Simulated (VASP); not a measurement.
# LiZn (Fd-3m) in VASP: single point with r2SCAN

Aim: the single point of LiZn with r2SCAN.

All numbers are computed with VASP 6.6.1; they aren't measurements. Logs are shortened: lines on timing, memory, paths and dates and some standing lists are left out, and cuts for length are marked.

**1. The cell of the first run**

The structure is cubic, space group Fd-3m (No. 227). Conventional cell: a = 6.198 Å, b = 6.198 Å, c = 6.198 Å, α = 90.00°, β = 90.00°, γ = 90.00°. Zn (site symmetry -43m) has 4 Zn at 2.68 Å and 10 Li at 2.68 to 3.10 Å within 3.5 Å. Within 3.5 Å of Li (site symmetry -43m) lie 10 Zn at 2.68 to 3.10 Å and 4 Li at 2.68 Å.

**2. Single point, r2SCAN**

File POSCAR:

```
LiZn
1.0
    0.0000000000      3.0988630000      3.0988630000
    3.0988630000      0.0000000000      3.0988630000
    3.0988630000      3.0988630000      0.0000000000
Zn Li
2 2
Direct
    0.5000000000      0.5000000000      0.5000000000
    0.7500000000      0.7500000000      0.7500000000
    0.0000000000      0.0000000000      0.0000000000
    0.2500000000      0.2500000000      0.2500000000
```

File INCAR.step1:

```
SYSTEM = LiZn
PREC = Accurate
ENCUT = 520
ISMEAR = -1
SIGMA = 0.1
LREAL = .False.
LASPH = .True.
NELM = 60
NBANDS = 23
GGA = PE
ALGO = Normal
EDIFF = 1E-4
LWAVE = .True.
LCHARG = .False.
```

File INCAR.step2:

```
SYSTEM = LiZn
PREC = Accurate
ENCUT = 520
EDIFF = 1E-7
ISMEAR = -1
SIGMA = 0.1
LREAL = .False.
LASPH = .True.
NELM = 60
ALGO = Normal
ISIF = 2
LWAVE = .False.
LCHARG = .True.
METAGGA = R2SCAN
LMIXTAU = .True.
LELF = .True.
LVHAR = .True.
NBANDS = 23
ISTART = 1
```

File KPOINTS:

```
Automatic mesh
0
Gamma
  5 5 5
  0 0 0
```

Potentials or basis: VASP PAW PBE potentials, release 64 (Zn, Li_sv).

The run is started by

```
> cat potpaw_PBE.64/Zn/POTCAR potpaw_PBE.64/Li_sv/POTCAR > POTCAR
> cp INCAR.step1 INCAR
> mpirun -np 1 vasp_std > vasp.out
> cp INCAR.step2 INCAR
> mpirun -np 1 vasp_std > vasp.out
```

OUTCAR:

```text
SYSTEM = LiZn
   PREC = Accurate
   ENCUT = 520
   EDIFF = 1E-7
   ISMEAR = -1
   LREAL = .False.
   LASPH = .True.
   NELM = 60
   ISIF = 2
   METAGGA = R2SCAN
   ISTART = 1

 ion  position               nearest neighbor table
   1  0.500  0.500  0.500-   2 2.68   4 2.68   4 2.68   4 2.68   4 2.68   2 2.68   2 2.68   2 2.68

   2  0.750  0.750  0.750-   1 2.68   3 2.68   1 2.68   1 2.68   1 2.68   3 2.68   3 2.68   3 2.68

   3  0.000  0.000  0.000-   2 2.68   2 2.68   2 2.68   2 2.68
   4  0.250  0.250  0.250-   1 2.68   1 2.68   1 2.68   1 2.68

  LATTYP: Found a face centered cubic cell.
 ALAT       =     6.1977260000

  Lattice vectors:

 A1 = (   0.0000000000,   3.0988630000,   3.0988630000)
 A2 = (   3.0988630000,   0.0000000000,   3.0988630000)
 A3 = (   3.0988630000,   3.0988630000,   0.0000000000)

Analysis of symmetry for initial positions (statically):
=====================================================================
 Subroutine PRICEL returns:
 Original cell was already a primitive cell.

 Routine SETGRP: Setting up the symmetry group for a
 face centered cubic supercell.

 Subroutine GETGRP returns: Found 48 space group operations
 (whereof 24 operations were pure point group operations)
 out of a pool of 48 trial point group operations.

The static configuration has the point symmetry T_d .
 The point group associated with its full space group is O_h .

Analysis of symmetry for dynamics (positions and initial velocities):
=====================================================================
 Subroutine PRICEL returns:
 Original cell was already a primitive cell.

 Routine SETGRP: Setting up the symmetry group for a
 face centered cubic supercell.

 Subroutine GETGRP returns: Found 48 space group operations
 (whereof 24 operations were pure point group operations)
 out of a pool of 48 trial point group operations.

The dynamic configuration has the point symmetry T_d .
 The point group associated with its full space group is O_h .

 Subroutine INISYM returns: Found 48 space group operations
 (whereof 24 operations are pure point group operations),
 and found     1 'primitive' translations

----------------------------------------------------------------------------------------

                                     Primitive cell

  volume of cell :      59.5165

  direct lattice vectors                    reciprocal lattice vectors
     0.000000000  3.098863000  3.098863000    -0.161349501  0.161349501  0.161349501
     3.098863000  0.000000000  3.098863000     0.161349501 -0.161349501  0.161349501
     3.098863000  3.098863000  0.000000000     0.161349501  0.161349501 -0.161349501

  length of vectors
     4.382454083  4.382454083  4.382454083     0.279465534  0.279465534  0.279465534

  position of ions in fractional coordinates (direct lattice)
     0.500000000  0.500000000  0.500000000
     0.750000000  0.750000000  0.750000000
     0.000000000  0.000000000  0.000000000
     0.250000000  0.250000000  0.250000000

  ion indices of the primitive-cell ions
   primitive index   ion index
                 1           1
                 2           2
                 3           3
                 4           4

----------------------------------------------------------------------------------------

 KPOINTS: Automatic mesh

Automatic generation of k-mesh.
 Grid dimensions read from file:
 generate k-points for:    5    5    5

 Generating k-lattice:

  Cartesian coordinates                     Fractional coordinates (reciprocal lattice)
    -0.032269900  0.032269900  0.032269900     0.200000000  0.000000000  0.000000000
     0.032269900 -0.032269900  0.032269900     0.000000000  0.200000000  0.000000000
     0.032269900  0.032269900 -0.032269900     0.000000000  0.000000000  0.200000000

  Length of vectors
     0.055893107  0.055893107  0.055893107

  Shift w.r.t. Gamma in fractional coordinates (k-lattice)
     0.000000000  0.000000000  0.000000000

 Subroutine IBZKPT returns following result:
 ===========================================

 Found     10 irreducible k-points:

 Following reciprocal coordinates:
            Coordinates               Weight
  0.000000  0.000000  0.000000      1.000000
  0.200000  0.000000  0.000000      8.000000
  0.400000  0.000000  0.000000      8.000000
  0.200000  0.200000  0.000000      6.000000
  0.400000  0.200000  0.000000     24.000000
 -0.400000  0.200000  0.000000     24.000000
 -0.200000  0.200000  0.000000     12.000000
  0.400000  0.400000  0.000000      6.000000
 -0.400000  0.400000  0.000000     12.000000
 -0.400000  0.400000  0.200000     24.000000
   k-points           NKPTS =     10   k-points in BZ     NKDIM =     10   number of bands    NBANDS=     23
   number of dos      NEDOS =    301   number of ions     NIONS =      4
   total plane-waves  NPLWV =  46656
   dimension x,y,z NGX =    36 NGY =   36 NGZ =   36
   dimension x,y,z NGXF=    72 NGYF=   72 NGZF=   72
   ions per type =               2   2
   NGX,Y,Z   is equivalent  to a cutoff of  13.66, 13.66, 13.66 a.u.
   NGXF,Y,Z  is equivalent  to a cutoff of  27.31, 27.31, 27.31 a.u.
 SYSTEM =  LiZn
   PREC   = accura    normal or accurate (medium, high low for compatibility)
   ISTART =      1    job   : 0-new  1-cont  2-samecut
   ICHARG =      0    charge: 1-file 2-atom 10-const
   ISPIN  =      1    spin polarized calculation?
   LNONCOLLINEAR =      F non collinear calculations
   LSORBIT =      F    spin-orbit coupling
   LASPH  =      T    aspherical Exc in radial PAW
   ENCUT  =  520.0 eV  38.22 Ry    6.18 a.u.   8.15  8.15  8.15*2*pi/ulx,y,z
   NELM   =     60;   NELMIN=  2; NELMDL=  0     # of ELM steps
   EDIFF  = 0.1E-06   stopping-criterion for ELM
   LREAL  =      F    real-space projection
   EDIFFG = 0.1E-05   stopping-criterion for IOM
   NSW    =      0    number of steps for IOM
   IBRION =     -1    ionic relax: 0-MD 1-quasi-New 2-CG
   NFREE  =      0    steps in history (QN), initial steepest desc. (CG)
   ISIF   =      2    stress and relaxation
   ISYM   =      2    0-nonsym 1-usesym 2-fastsym
   POTIM  = 0.5000    time-step for ionic-motion
   TEBEG  =    0.0;   TEEND  =   0.0 temperature during run
   PSTRESS=    0.0 pullay stress
   NELECT =      30.0000    total number of electrons
   NUPDOWN=      -1.0000    fix difference up-down
   EMIN   =  10.00;   EMAX   =-10.00  energy-range for DOS
   EFERMI =   0.00;   METHOD = LEGACY
   ISMEAR =    -1;   SIGMA  =   0.10  broadening in eV -4-tet -1-fermi 0-gaus
   EFERMI_NEDOS =   21; number of points for ismear=-14 and -15
   IALGO  =     38    algorithm
   IMIX   =      4    mixing-type and parameters
     AMIX     =   0.40;   BMIX     =  1.00
     AMIX_MAG =   1.60;   BMIX_MAG =  1.00
  volume/ion in A,a.u.               =      14.88       100.41
  Fermi-wavevector in a.u.,A,eV,Ry     =   1.302875  2.462077 23.095675  1.697484
  Thomas-Fermi vector in A             =   2.433915
   LORBIT       =      0    0 simple, 1 ext, 2 COOP (PROOUT), +10 PAW based schemes
   METAGGA = R2SCAN    functional components
   LHFCALC =     F    Hartree Fock is set to
   AEXX    =    0.0000 exact exchange contribution
   IVDW    =     0    specifies the selected vdW correction
   LEPSILON=     F    determine dielectric tensor
   LRPA    =     F    only Hartree local field effects (RPA)
 non-spin polarized calculation
  energy-cutoff  :      520.00
  volume of cell :       59.52
 maximum number of plane-waves:      1639
 NGX is ok and might be reduce to    36
   NGX = 17   NGY = 17   NGZ = 17

 number of electron      30.0000038 magnetization

 Free energy of the ion-electron system (eV)
  ---------------------------------------------------
  ext. energy  EPLUGINS =         0.00000000
  ---------------------------------------------------
  free energy    TOTEN  =       -23.43889554 eV

  energy without entropy =      -23.38927725  energy(sigma->0) =      -23.41408640

 E-fermi :   1.9517     XC(G=0): -10.5769

 val. band max:        1.7730502130   @ k =   0.2000   0.0000   0.0000
 cond. band min:       2.0010245944   @ k =   0.4000   0.2000   0.0000
 fundamental gap:      0.2279743814
 Fermi energy:         1.9517304580

 k-point     1 :       0.0000    0.0000    0.0000
  band No.  band energies     occupation
      1     -45.6614      2.00000
      2     -45.6118      2.00000
      3      -6.0803      2.00000
      4      -5.5919      2.00000
      5      -5.5919      2.00000
      6      -5.5919      2.00000
[... 15 lines left out ...]
     22       8.6977      0.00000
     23       8.6980      0.00000

 k-point     2 :       0.2000    0.0000    0.0000
  band No.  band energies     occupation
      1     -45.6578      2.00000
      2     -45.6149      2.00000
      3      -5.7617      2.00000
      4      -5.6413      2.00000
      5      -5.6413      2.00000
      6      -5.5745      2.00000
[... 15 lines left out ...]
     22       9.0886      0.00000
     23      10.4303      0.00000

 k-point     3 :       0.4000    0.0000    0.0000
  band No.  band energies     occupation
      1     -45.6504      2.00000
      2     -45.6222      2.00000
      3      -5.6215      2.00000
      4      -5.6215      2.00000
      5      -5.5770      2.00000
      6      -5.5240      2.00000
[... 15 lines left out ...]
     22      11.1436      0.00000
     23      12.9930      0.00000
[... 131 lines left out ...]
 k-point     9 :      -0.4000    0.4000    0.0000
  band No.  band energies     occupation
      1     -45.6386      2.00000
      2     -45.6338      2.00000
      3      -5.6849      2.00000
      4      -5.6155      2.00000
      5      -5.6067      2.00000
      6      -5.4971      2.00000
[... 15 lines left out ...]
     22      12.2727      0.00000
     23      14.0238      0.00000

 k-point    10 :      -0.4000    0.4000    0.2000
  band No.  band energies     occupation
      1     -45.6424      2.00000
      2     -45.6300      2.00000
      3      -5.6843      2.00000
      4      -5.6686      2.00000
      5      -5.5301      2.00000
      6      -5.4677      2.00000
[... 15 lines left out ...]
     22      12.5379      0.00000
     23      13.0573      0.00000

------------------------ aborting loop because EDIFF is reached ----------------------------------------

  FORCE on cell =-STRESS in cart. coord.  units (eV):
  Direction    XX          YY          ZZ          XY          YZ          ZX
  --------------------------------------------------------------------------------------
  -------------------------------------------------------------------------------------
  Total       -0.8034334     -0.8034334     -0.8034334      0.0000000      0.0000000      0.0000000
  in kB      -21.6283471    -21.6283471    -21.6283471      0.0000000      0.0000000      0.0000000
  external PRESSURE =     -21.6283471 kB  Pullay stress =       0.0000000 kB

 VOLUME and BASIS-vectors are now :
 -----------------------------------------------------------------------------
  energy-cutoff  :      520.00
  volume of cell :       59.52
      direct lattice vectors                 reciprocal lattice vectors
     0.000000000  3.098863000  3.098863000    -0.161349501  0.161349501  0.161349501
     3.098863000  0.000000000  3.098863000     0.161349501 -0.161349501  0.161349501
     3.098863000  3.098863000  0.000000000     0.161349501  0.161349501 -0.161349501

 POSITION                                       TOTAL-FORCE (eV/Angst)
 -----------------------------------------------------------------------------------
      3.09886      3.09886      3.09886         0.000000      0.000000      0.000000
      4.64829      4.64829      4.64829        -0.000000     -0.000000     -0.000000
      0.00000      0.00000      0.00000        -0.000000      0.000000     -0.000000
      1.54943      1.54943      1.54943        -0.000000      0.000000     -0.000000
 -----------------------------------------------------------------------------------
    total drift:                                0.000000      0.000000      0.000000

  FREE ENERGIE OF THE ION-ELECTRON SYSTEM (eV)
  ---------------------------------------------------
  free  energy   TOTEN  =       -23.4388955419 eV

  energy  without entropy=      -23.3892772525  energy(sigma->0) =      -23.41408640
```

It took 3.7 min on 1 thread of Intel Xeon 8259CL, shared host; peak memory 0.22 GiB.

What came out:

| Item | Value |
| --- | --- |
| Free energy | -23.4389 eV |
| Band gap on the k mesh | zero (bands 15 and 16 overlap by 4.37 eV) |

Caveat: the cutoff is under 1.25 times the usual one of these potentials, so pressure, stress and relaxed cells hold a basis-set (Pulay) error; the PAW data sets were made with another functional, which shifts forces and pressure a little.
